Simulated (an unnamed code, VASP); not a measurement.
**Cross-check of CaMn2Bi2 between VASP and the unnamed code**

Wanted: the spread between two codes on one cell, functional and k mesh. The cell is taken from a series of VASP runs on this material, whose earlier steps may have relaxed, scaled or displaced it; both programs get it as it stands. Other levels of theory on this material are compared in a session of their own.

Method: plane waves, with VASP 6.6.1 beside it; single point at PBE, in the unnamed code.

In doubt: warnings of the run leave room for a lower electronic state, so energies may not be the lowest and differences between runs may mislead.

## 1. Starting point

Symmetry: P-3m1, No. 164, trigonal system. Conventional cell: a = 4.626 Å, b = 4.626 Å, c = 7.729 Å, α = 90.00°, β = 90.00°, γ = 120.00°. Nearest to Bi lie 4 Mn at 2.86 to 2.87 Å and 3 Ca at 3.29 Å. Nearest to Mn lie 4 Bi at 2.86 to 2.87 Å. Nearest to Ca lie 6 Bi at 3.29 Å. Farther neighbours are not listed.

As a file:

```cif
data_structure
_symmetry_space_group_name_H-M 'P 1'
_symmetry_Int_Tables_number 1
_cell_length_a 4.6264
_cell_length_b 4.6264
_cell_length_c 7.7288
_cell_angle_alpha 90.000
_cell_angle_beta 90.000
_cell_angle_gamma 120.000
_cell_volume 143.26
loop_
_atom_site_label
_atom_site_type_symbol
_atom_site_fract_x
_atom_site_fract_y
_atom_site_fract_z
_atom_site_occupancy
Bi1 Bi 0.33333 0.66667 0.75119 1
Bi2 Bi 0.66667 0.33333 0.24881 1
Mn3 Mn 0.33333 0.66667 0.37927 1
Mn4 Mn 0.66667 0.33333 0.62074 1
Ca5 Ca 0.00000 0.00000 0.00000 1
```

## 2. VASP: single point, PBE

A single point gives forces, pressure and levels at one fixed geometry, so differences don't come from the geometry; what else differs is listed under the comparison.

Lines of VASP's logs that name or quote its potential files are left out.

INCAR reads:

```
SYSTEM = CaMn2Bi2
PREC = Accurate
ENCUT = 400
EDIFF = 1E-06
NELM = 150
ISMEAR = 1
SIGMA = 0.1
LREAL = .FALSE.
ALGO = Normal
GGA = PE
NBANDS = 43
ISPIN = 2
MAGMOM = 0 0 4 4 0
LMAXMIX = 4
LORBIT = 11
LWAVE = .FALSE.
LCHARG = .FALSE.
KPAR = 4
```

POSCAR reads:

```
CaMn2Bi2
1.0
    4.6263818529      0.0000000000      0.0000000000
   -2.3131909265      4.0065642123      0.0000000000
    0.0000000000      0.0000000000      7.7287920000
Bi Mn Ca
2 2 1
Direct
    0.3333333333      0.6666666667      0.7511910000
    0.6666666667      0.3333333333      0.2488090000
    0.3333333333      0.6666666667      0.3792650000
    0.6666666667      0.3333333333      0.6207350000
    0.0000000000      0.0000000000      0.0000000000
```

KPOINTS reads:

```
Automatic mesh
0
Gamma
8 8 4
0 0 0
```

The projector-augmented-wave data sets are Bi_d, Mn_pv and Ca_sv (PBE family, release 64).

The run is started by

```bash
$ mpirun -np 4 vasp_std
```

Numbers of over 12 decimals in the logs are rounded to 6 here.

Log:

```text
[banner, memory and clock lines left out]
running    4 mpi-ranks, on    1 nodes
 distrk:  each k-point on    1 cores,    4 groups
 distr:  one band on    1 cores,    1 groups

 POSCAR found type information on POSCAR BiMnCa
 POSCAR found :  3 types and       5 ions
 LDA part: xc-table for (Slater+PW92), standard interpolation
 POSCAR, INCAR and KPOINTS ok, starting setup
 FFT: planning ... GRIDC
 FFT: planning ... GRID_SOFT
 FFT: planning ... GRID
 WAVECAR not read
 entering main loop
       N       E                     dE             d eps       ncg     rms          rms(c)
DAV:   1     0.722127200089E+03    0.72213E+03   -0.31535E+04  6076   0.151E+03
DAV:   2     0.375507972455E+02   -0.68458E+03   -0.66661E+03  6048   0.475E+02
DAV:   3    -0.260416105967E+02   -0.63592E+02   -0.61707E+02  6957   0.161E+02
DAV:   4    -0.294468497840E+02   -0.34052E+01   -0.33658E+01  9138   0.354E+01
DAV:   5    -0.296349325937E+02   -0.18808E+00   -0.18738E+00  9647   0.648E+00    0.126E+01
DAV:   6    -0.305569388390E+02   -0.92201E+00   -0.43422E+01  7577   0.355E+01    0.242E+01
DAV:   7    -0.273235765684E+02    0.32334E+01   -0.15761E+01  7163   0.250E+01    0.743E+00
DAV:   8    -0.275756406381E+02   -0.25206E+00   -0.11581E+00  7861   0.483E+00    0.453E+00
DAV:   9    -0.274233330548E+02    0.15231E+00   -0.13823E+00  7525   0.934E+00    0.390E+00
DAV:  10    -0.275203512227E+02   -0.97018E-01   -0.24862E-01  6921   0.316E+00    0.197E+00
DAV:  11    -0.275291303193E+02   -0.87791E-02   -0.72965E-02  7552   0.177E+00    0.460E-01
DAV:  12    -0.275308158608E+02   -0.16855E-02   -0.94381E-03  8055   0.400E-01    0.217E-01
DAV:  13    -0.275309656013E+02   -0.14974E-03   -0.14459E-03  7317   0.208E-01    0.648E-02
DAV:  14    -0.275310377672E+02   -0.72166E-04   -0.26253E-04  8929   0.101E-01    0.440E-02
DAV:  15    -0.275310565379E+02   -0.18771E-04   -0.44261E-05  8433   0.418E-02    0.135E-02
DAV:  16    -0.275310589244E+02   -0.23865E-05   -0.83068E-06  6569   0.186E-02    0.402E-03
DAV:  17    -0.275310586005E+02    0.32387E-06   -0.92051E-07  4657   0.598E-03
   1 F= -.27531059E+02 E0= -.27531423E+02  d E =0.109452E-02  mag=     9.1953
```

Hardware: 4 MPI ranks of Intel Xeon Platinum 8488C (Sapphire Rapids), shared host.

OUTCAR, selected parts (step 2):

```text
ion  position               nearest neighbor table
   1  0.333  0.667  0.751-   4 2.86   4 2.86   4 2.86   3 2.87   5 3.29   5 3.29   5 3.29
   2  0.667  0.333  0.249-   3 2.86   3 2.86   3 2.86   4 2.87   5 3.29   5 3.29   5 3.29
   3  0.333  0.667  0.379-   2 2.86   2 2.86   2 2.86   1 2.87
   4  0.667  0.333  0.621-   1 2.86   1 2.86   1 2.86   2 2.87
   5  0.000  0.000  0.000-   1 3.29   2 3.29   2 3.29   1 3.29   2 3.29   1 3.29

  LATTYP: Found a hexagonal cell.
 ALAT       =     4.6263818529
 C/A-ratio  =     1.6705910246

 Subroutine GETGRP returns: Found 12 space group operations
 (whereof 12 operations were pure point group operations)

The static configuration has the point symmetry D_3d.

 Found     35 irreducible k-points:

   k-points           NKPTS =     35   k-points in BZ     NKDIM =     35   number of bands    NBANDS=     43

   dimension x,y,z NGX =    30 NGY =   30 NGZ =   50
   dimension x,y,z NGXF=    60 NGYF=   60 NGZF=  100

   ENCUT  =  400.0 eV  29.40 Ry    5.42 a.u.   7.54  7.54 12.60*2*pi/ulx,y,z

   NELECT =      66.0000    total number of electrons

 k-points in reciprocal lattice and weights: Automatic mesh
   0.00000000  0.00000000  0.00000000       0.004
   0.12500000 -0.00000000  0.00000000       0.023
   0.25000000 -0.00000000  0.00000000       0.023
   0.37500000  0.00000000  0.00000000       0.023
   0.50000000 -0.00000000  0.00000000       0.012
   0.12500000  0.12500000  0.00000000       0.023
   0.25000000  0.12500000  0.00000000       0.047
   0.37500000  0.12500000  0.00000000       0.047
   0.25000000  0.25000000  0.00000000       0.023
[...]
0.25000000  0.25000000  0.50000000       0.023
   0.37500000  0.25000000  0.50000000       0.023

 average (electrostatic) potential at core
       1-105.1586       2-105.1586       3 -69.9875       4 -69.9875       5 -45.3238

 E-fermi :   5.2057

 spin component 1
 k-point     1 :       0.0000    0.0000    0.0000
  band No.  band energies     occupation
    ...
     31       2.4121      1.00000
     32       2.4848      1.00000
     33       2.4848      1.00000
     34       4.9044      1.00009
     35       4.9044      1.00009
     36       5.7925     -0.00000
     37       5.8748     -0.00000
     38       6.3761     -0.00000
     39       6.3761     -0.00000
     40       6.7940     -0.00000
    ...

 k-point     2 :       0.1250   -0.0000    0.0000
  band No.  band energies     occupation
    ...
     32       2.4726      1.00000
     33       2.5003      1.00000
     34       4.0769      1.00000
     35       4.7501      1.00000
     36       4.7934      1.00000
     37       5.9245     -0.00000
     38       5.9753     -0.00000
     39       6.7225     -0.00000
     40       7.0787     -0.00000
     41       7.5492      0.00000
    ...

 k-point     3 :       0.2500   -0.0000    0.0000
  band No.  band energies     occupation
    ...
     33       2.4861      1.00000
     34       3.1306      1.00000
     35       3.7550      1.00000
     36       4.3524      1.00000
     37       5.1459      0.91893
     38       5.4379     -0.00247
     39       6.9959     -0.00000
     40       7.1103     -0.00000
     41       8.1527      0.00000
     42       8.2450      0.00000
    ...

 k-point     4 :       0.3750    0.0000    0.0000
  band No.  band energies     occupation
    ...
     34       2.7993      1.00000
     35       3.1597      1.00000
     36       3.9105      1.00000
     37       4.2915      1.00000
     38       5.1028      1.02791
     39       6.7047     -0.00000
     40       7.4855      0.00000
     41       8.2406      0.00000
     42       8.4051      0.00000
     43       8.5681      0.00000

 k-point     5 :       0.5000   -0.0000    0.0000
  band No.  band energies     occupation
    ...
     34       2.8784      1.00000
     35       3.0895      1.00000
     36       3.7021      1.00000
     37       3.7604      1.00000
     38       4.9938      1.00534
     39       6.5764     -0.00000
     40       7.6815      0.00000
     41       7.9780      0.00000
     42       8.6022      0.00000
     43       8.6073      0.00000

 k-point     6 :       0.1250    0.1250    0.0000
  band No.  band energies     occupation
    ...
     33       2.5028      1.00000
     34       3.3889      1.00000
     35       3.9608      1.00000
     36       4.3805      1.00000
     37       5.1835      0.68305
     38       5.7273     -0.00000
     39       6.9393     -0.00000
     40       7.6117      0.00000
     41       7.8159      0.00000
     42       8.0969      0.00000
    ...

  Total       -0.3390467     -0.3390467     -0.3516499      0.0000000     -0.0000000      0.0000000
  in kB       -3.7917959     -3.7917959     -3.9327462      0.0000000     -0.0000000      0.0000000
  external PRESSURE =      -3.8387793 kB  Pullay stress =       0.0000000 kB

  energy-cutoff  :      400.00
  volume of cell :      143.26
      direct lattice vectors                 reciprocal lattice vectors
     4.626381853  0.000000000  0.000000000     0.216151635  0.124795204  0.000000000
    -2.313190926  4.006564212  0.000000000     0.000000000  0.249590409  0.000000000
     0.000000000  0.000000000  7.728792000     0.000000000  0.000000000  0.129386326

 POSITION                                       TOTAL-FORCE (eV/Angst)
 -----------------------------------------------------------------------------------
     -0.00000      2.67104      5.80580         0.000000     -0.000000     -0.017013
      2.31319      1.33552      1.92299        -0.000000      0.000000      0.017013
     -0.00000      2.67104      2.93126         0.000000     -0.000000      0.005655
      2.31319      1.33552      4.79753         0.000000      0.000000     -0.005655
      0.00000      0.00000      0.00000         0.000000      0.000000      0.000000
 -----------------------------------------------------------------------------------
    total drift:                               -0.000000      0.000000      0.000000

  FREE ENERGIE OF THE ION-ELECTRON SYSTEM (eV)
  ---------------------------------------------------
  free  energy   TOTEN  =       -27.5310586005 eV

  energy  without entropy=      -27.5321531189  energy(sigma->0) =      -27.53142344

 total charge
# of ion       s       p       d       tot
------------------------------------------
    1        1.434   1.688   9.891  13.013
    2        1.434   1.688   9.891  13.013
    3        0.267   6.167   4.919  11.353
    4        0.267   6.167   4.919  11.353
    5        2.037   5.836   0.239   8.112
--------------------------------------------------
tot          5.438  21.546  29.860  56.844

 magnetization (x)
# of ion       s       p       d       tot
------------------------------------------
    1        0.009  -0.042   0.015  -0.018
    2        0.009  -0.042   0.015  -0.018
    3        0.050   0.045   4.029   4.124
    4        0.050   0.045   4.029   4.124
    5        0.005   0.001   0.044   0.051
--------------------------------------------------
tot          0.122   0.007   8.133   8.262

[... 6 further parts left out ...]
```

The run ends at a pressure of -0.38 GPa, with forces up to 0.017 eV/Å.

(Part 1 of 2 ends here.)

[Lines on the potential files, build, host, timing and source positions are cut from VASP's logs without a mark.]

[Logs are printed without paths, hosts, clocks, repeated set-up lines and the standing remarks that a program may print on its own settings, such as how far it seeks lower states.]

[Hosts, paths, dates, database ids (printed as entryN), source tags and the programs' standing remarks are cut or masked in the printed files.]
